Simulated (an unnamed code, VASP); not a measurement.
# TeO2 in two plane-wave programs

Wanted: the spread between two codes on one cell, functional and k mesh. The cell is taken from a series of VASP runs on this material, whose earlier steps may have relaxed, scaled or displaced it; both programs get it as it stands. Other levels of theory on this material are compared in a session of their own.

Method: plane waves, with VASP 6.6.1 beside it; band structure at LDA, in the unnamed code.

## Step 1: The starting structure

Symmetry: P4_12_12, No. 92, tetragonal system. Conventional cell: a = 4.808 Å, b = 4.808 Å, c = 7.612 Å, α = 90.00°, β = 90.00°, γ = 90.00°. Nearest to Te lie 4 O at 1.90 to 2.12 Å. Nearest to O lie 2 Te at 1.90 to 2.12 Å. Farther neighbours and most contacts between anions are not listed.

## Step 2: VASP: band structure, LDA

The same path points are solved in both programs, so levels can be compared one by one.

Lines of VASP's logs that name or quote its potential files are left out.

INCAR

```
SYSTEM = TeO2
PREC = Accurate
ENCUT = 460
EDIFF = 1E-06
NELM = 100
ISMEAR = 0
SIGMA = 0.03
LREAL = .FALSE.
ALGO = Normal
GGA = CA
NBANDS = 64
LORBIT = 11
LWAVE = .FALSE.
LCHARG = .FALSE.
KPAR = 8
NCORE = 2
LASPH = .TRUE.
```

POSCAR

```
TeO2
1.0
    4.8082000000      0.0000000000      0.0000000000
    0.0000000000      4.8082000000      0.0000000000
    0.0000000000      0.0000000000      7.6120000000
Te O
4 8
Direct
    0.5234175013      0.4765824987      0.7500000000
    0.9765824987      0.9765824987      0.5000000000
    0.4765824987      0.5234175013      0.2500000000
    0.0234175013      0.0234175013      0.0000000000
    0.2547656940      0.1401051468      0.8108979313
    0.3598948532      0.7547656940      0.0608979313
    0.7452343060      0.8598948532      0.3108979313
    0.6401051468      0.2452343060      0.5608979313
    0.7547656940      0.3598948532      0.9391020687
    0.8598948532      0.7452343060      0.6891020687
    0.2452343060      0.6401051468      0.4391020687
    0.1401051468      0.2547656940      0.1891020687
```

KPOINTS

```
Automatic mesh
0
Gamma
4 4 4
0 0 0
```

KPOINTS_OPT

```
Line mode
8
Line-mode
Reciprocal
  0.00000000   0.00000000   0.00000000 GAMMA
  0.00000000   0.50000000   0.00000000 X

  0.00000000   0.50000000   0.00000000 X
  0.50000000   0.50000000   0.00000000 M

  0.50000000   0.50000000   0.00000000 M
  0.00000000   0.00000000   0.00000000 GAMMA

  0.00000000   0.00000000   0.00000000 GAMMA
  0.00000000   0.00000000   0.50000000 Z

  0.00000000   0.00000000   0.50000000 Z
  0.00000000   0.50000000   0.50000000 R

  0.00000000   0.50000000   0.50000000 R
  0.50000000   0.50000000   0.50000000 A

  0.50000000   0.50000000   0.50000000 A
  0.00000000   0.00000000   0.50000000 Z

  0.00000000   0.50000000   0.00000000 X
  0.00000000   0.50000000   0.50000000 R

  0.50000000   0.50000000   0.00000000 M
  0.50000000   0.50000000   0.50000000 A
```

Potentials, in the order of the species: Te and O (LDA family, release 64).

The run is started by

```console
$ mpirun -np 16 vasp_std
```

Numbers of over 12 decimals in the logs are rounded to 6 here.

The log of the run:

```text
[banner, memory and clock lines left out]
running   16 mpi-ranks, on    1 nodes
 distrk:  each k-point on    2 cores,    8 groups
 distr:  one band on    2 cores,    1 groups

 POSCAR found type information on POSCAR TeO
 POSCAR found :  2 types and      12 ions
 LDA part: xc-table for (Slater(with rela. corr.)+CA(PZ))
 , standard interpolation
 POSCAR, INCAR and KPOINTS ok, starting setup
 FFT: planning ... GRIDC
 FFT: planning ... GRID_SOFT
 FFT: planning ... GRID
 WAVECAR not read
 entering main loop
       N       E                     dE             d eps       ncg     rms          rms(c)
DAV:   1     0.357387206280E+03    0.35739E+03   -0.31806E+04  2304   0.928E+02
DAV:   2    -0.602123404483E+02   -0.41760E+03   -0.39847E+03  2880   0.226E+02
DAV:   3    -0.882388469828E+02   -0.28027E+02   -0.27682E+02  2752   0.582E+01
DAV:   4    -0.885221878286E+02   -0.28334E+00   -0.28319E+00  2648   0.656E+00
DAV:   5    -0.885267136438E+02   -0.45258E-02   -0.45257E-02  2592   0.787E-01    0.518E+01
DAV:   6    -0.740798016533E+02    0.14447E+02   -0.39469E+01  2456   0.285E+01    0.234E+01
DAV:   7    -0.738413396698E+02    0.23846E+00   -0.53072E+00  2592   0.773E+00    0.239E+01
DAV:   8    -0.737493763603E+02    0.91963E-01   -0.29479E-01  2560   0.219E+00    0.168E+01
DAV:   9    -0.736961727037E+02    0.53204E-01   -0.12239E-01  2712   0.169E+00    0.222E+00
DAV:  10    -0.736854298432E+02    0.10743E-01   -0.27667E-02  2472   0.701E-01    0.351E+00
DAV:  11    -0.736845197635E+02    0.91008E-03   -0.40382E-03  2632   0.227E-01    0.141E+00
DAV:  12    -0.736845038228E+02    0.15941E-04   -0.16272E-04  2656   0.488E-02    0.742E-01
DAV:  13    -0.736842696685E+02    0.23415E-03   -0.37633E-04  2552   0.856E-02    0.103E-01
DAV:  14    -0.736842720394E+02   -0.23709E-05   -0.34993E-05  2584   0.194E-02    0.603E-02
DAV:  15    -0.736842665080E+02    0.55314E-05   -0.19407E-05  2648   0.192E-02    0.943E-02
DAV:  16    -0.736842670400E+02   -0.53201E-06   -0.21081E-06  1904   0.481E-03
   1 F= -.73684267E+02 E0= -.73684267E+02  d E =-.475529E-19
 Start KPOINTS_OPT (optional k-point list driver)
k-point batch [1-18\72]
       N       E                     dE             ncg
DAV:   1     0.467335591891E+04   -0.19080E+05     2304
DAV:   2    -0.241968823930E+04   -0.70930E+04     2904
DAV:   3    -0.289714991454E+04   -0.47746E+03     2808
DAV:   4    -0.290258535815E+04   -0.54354E+01     2672
DAV:   5    -0.290269411647E+04   -0.10876E+00     2832
DAV:   6    -0.290269707711E+04   -0.29606E-02     2696
DAV:   7    -0.290269718685E+04   -0.10974E-03     2808
DAV:   8    -0.290269719121E+04   -0.43595E-05     2264
DAV:   9    -0.290269719141E+04   -0.19700E-06     1648
[...]
k-point batch [55-72\72]
       N       E                     dE             ncg
DAV:   1     0.475612029959E+04   -0.24280E+05     2304
DAV:   2    -0.239626549473E+04   -0.71524E+04     2904
DAV:   3    -0.288605251116E+04   -0.48979E+03     2816
DAV:   4    -0.289177882564E+04   -0.57263E+01     2656
DAV:   5    -0.289189245459E+04   -0.11363E+00     2848
DAV:   6    -0.289189549345E+04   -0.30389E-02     2704
DAV:   7    -0.289189560510E+04   -0.11166E-03     2816
DAV:   8    -0.289189560897E+04   -0.38672E-05     2176
DAV:   9    -0.289189560915E+04   -0.17857E-06     1584
```

Parts of OUTCAR (step 2):

```text
ion  position               nearest neighbor table
   1  0.523  0.477  0.750-   8 1.90   9 1.90   5 2.12  10 2.12
   2  0.977  0.977  0.500-   7 1.90  10 1.90   8 2.12  11 2.12
   3  0.477  0.523  0.250-   6 1.90  11 1.90   7 2.12  12 2.12
   4  0.023  0.023  0.000-   5 1.90  12 1.90   9 2.12   6 2.12
   5  0.255  0.140  0.811-   4 1.90   1 2.12
   6  0.360  0.755  0.061-   3 1.90   4 2.12
   7  0.745  0.860  0.311-   2 1.90   3 2.12
   8  0.640  0.245  0.561-   1 1.90   2 2.12
   9  0.755  0.360  0.939-   1 1.90   4 2.12
  10  0.860  0.745  0.689-   2 1.90   1 2.12
  11  0.245  0.640  0.439-   3 1.90   2 2.12
  12  0.140  0.255  0.189-   4 1.90   3 2.12

  LATTYP: Found a simple tetragonal cell.
 ALAT       =     4.8082000000
 C/A-ratio  =     1.5831288216

 Subroutine GETGRP returns: Found  8 space group operations
 (whereof  2 operations were pure point group operations)

The static configuration has the point symmetry C_2 .
 The point group associated with its full space group is D_4 .

 Found     18 irreducible k-points:

   k-points           NKPTS =     18   k-points in BZ     NKDIM =     18   number of bands    NBANDS=     64

   dimension x,y,z NGX =    36 NGY =   36 NGZ =   54
   dimension x,y,z NGXF=    72 NGYF=   72 NGZF=  108

   ENCUT  =  460.0 eV  33.81 Ry    5.81 a.u.   8.41  8.41 13.31*2*pi/ulx,y,z

   NELECT =      72.0000    total number of electrons

 k-points in reciprocal lattice and weights: Automatic mesh
   0.00000000  0.00000000  0.00000000       0.016
   0.25000000  0.00000000  0.00000000       0.062
   0.50000000  0.00000000  0.00000000       0.031
   0.25000000  0.25000000  0.00000000       0.062
   0.50000000  0.25000000  0.00000000       0.062
   0.50000000  0.50000000  0.00000000       0.016
   0.00000000  0.00000000  0.25000000       0.031
   0.25000000  0.00000000  0.25000000       0.125
   0.50000000  0.00000000  0.25000000       0.062
[...]
0.50000000  0.25000000  0.50000000       0.062
   0.50000000  0.50000000  0.50000000       0.016

 average (electrostatic) potential at core
       1 -91.0208       2 -91.0208       3 -91.0208       4 -91.0208       5 -70.4967
       6 -70.4967       7 -70.4967       8 -70.4967       9 -70.4967      10 -70.4967
      11 -70.4967      12 -70.4967

 E-fermi :   4.8381

 k-point     1 :       0.0000    0.0000    0.0000
  band No.  band energies     occupation
    ...
     32       3.4069      2.00000
     33       3.7392      2.00000
     34       3.7392      2.00000
     35       3.9729      2.00000
     36       4.3923      2.00000
     37       7.8372      0.00000
     38       8.8984      0.00000
     39       8.8984      0.00000
     40       9.1850      0.00000
     41       9.9349      0.00000
    ...

 k-point     2 :       0.2500    0.0000    0.0000
  band No.  band energies     occupation
    ...
     32       3.5335      2.00000
     33       3.7977      2.00000
     34       3.9902      2.00000
     35       4.0736      2.00000
     36       4.6541      2.00000
     37       7.8685      0.00000
     38       8.5366      0.00000
     39       8.6995      0.00000
     40       9.2010      0.00000
     41      10.0648      0.00000
    ...

 k-point     3 :       0.5000    0.0000    0.0000
  band No.  band energies     occupation
    ...
     32       3.4722      2.00000
     33       3.9859      2.00000
     34       3.9859      2.00000
     35       4.6062      2.00000
     36       4.6062      2.00000
     37       8.0336      0.00000
     38       8.0336      0.00000
     39       8.9337      0.00000
     40       8.9337      0.00000
     41      10.0679      0.00000
    ...

  Total       -3.3396233     -3.3396233     -5.5248407      0.0000000      0.0000000      0.0000000
  in kB      -30.4049458    -30.4049458    -50.2998298      0.0000000      0.0000000      0.0000000
  external PRESSURE =     -37.0365738 kB  Pullay stress =       0.0000000 kB

  energy-cutoff  :      460.00
  volume of cell :      175.98
      direct lattice vectors                 reciprocal lattice vectors
     4.808200000  0.000000000  0.000000000     0.207978038  0.000000000  0.000000000
     0.000000000  4.808200000  0.000000000     0.000000000  0.207978038  0.000000000
     0.000000000  0.000000000  7.612000000     0.000000000  0.000000000  0.131371519

 POSITION                                       TOTAL-FORCE (eV/Angst)
 -----------------------------------------------------------------------------------
      2.51670      2.29150      5.70900        -0.010984      0.010984     -0.000000
      4.69560      4.69560      3.80600         0.010984      0.010984      0.000000
      2.29150      2.51670      1.90300         0.010984     -0.010984     -0.000000
      0.11260      0.11260      0.00000        -0.010984     -0.010984      0.000000
      1.22496      0.67365      6.17256         0.002108      0.004039      0.005068
      1.73045      3.62906      0.46356        -0.004039      0.002108      0.005068
      3.58324      4.13455      2.36656        -0.002108     -0.004039      0.005068
      3.07775      1.17914      4.26956         0.004039     -0.002108      0.005068
      3.62906      1.73045      7.14844         0.002108     -0.004039     -0.005068
      4.13455      3.58324      5.24544        -0.004039     -0.002108     -0.005068
      1.17914      3.07775      3.34244        -0.002108      0.004039     -0.005068
      0.67365      1.22496      1.43944         0.004039      0.002108     -0.005068
 -----------------------------------------------------------------------------------
    total drift:                                0.000000     -0.000000     -0.000000

  FREE ENERGIE OF THE ION-ELECTRON SYSTEM (eV)
  ---------------------------------------------------
  free  energy   TOTEN  =       -73.6842670400 eV

  energy  without entropy=      -73.6842670400  energy(sigma->0) =      -73.68426704

 total charge
# of ion       s       p       d       tot
------------------------------------------
    1        1.467   1.450   0.263   3.180
    2        1.467   1.450   0.263   3.180
    3        1.467   1.450   0.263   3.180
    4        1.467   1.450   0.263   3.180
    5        1.578   3.438   0.000   5.016
    6        1.578   3.438   0.000   5.016
    7        1.578   3.438   0.000   5.016
    8        1.578   3.438   0.000   5.016
    9        1.578   3.438   0.000   5.016
   10        1.578   3.438   0.000   5.016
   11        1.578   3.438   0.000   5.016
   12        1.578   3.438   0.000   5.016
--------------------------------------------------
tot         18.497  33.301   1.052  52.849

[... 3 further parts left out ...]
```

The run ends at a pressure of -3.70 GPa, with forces up to 0.016 eV/Å.

[end of part 1 of 2]

[Lines on the potential files, build, host, timing and source positions are cut from VASP's logs without a mark.]

[Logs are printed without paths, hosts, clocks, repeated set-up lines and the standing remarks that a program may print on its own settings, such as how far it seeks lower states.]

[Hosts, paths, dates, database ids (printed as entryN), source tags and the programs' standing remarks are cut or masked in the printed files.]
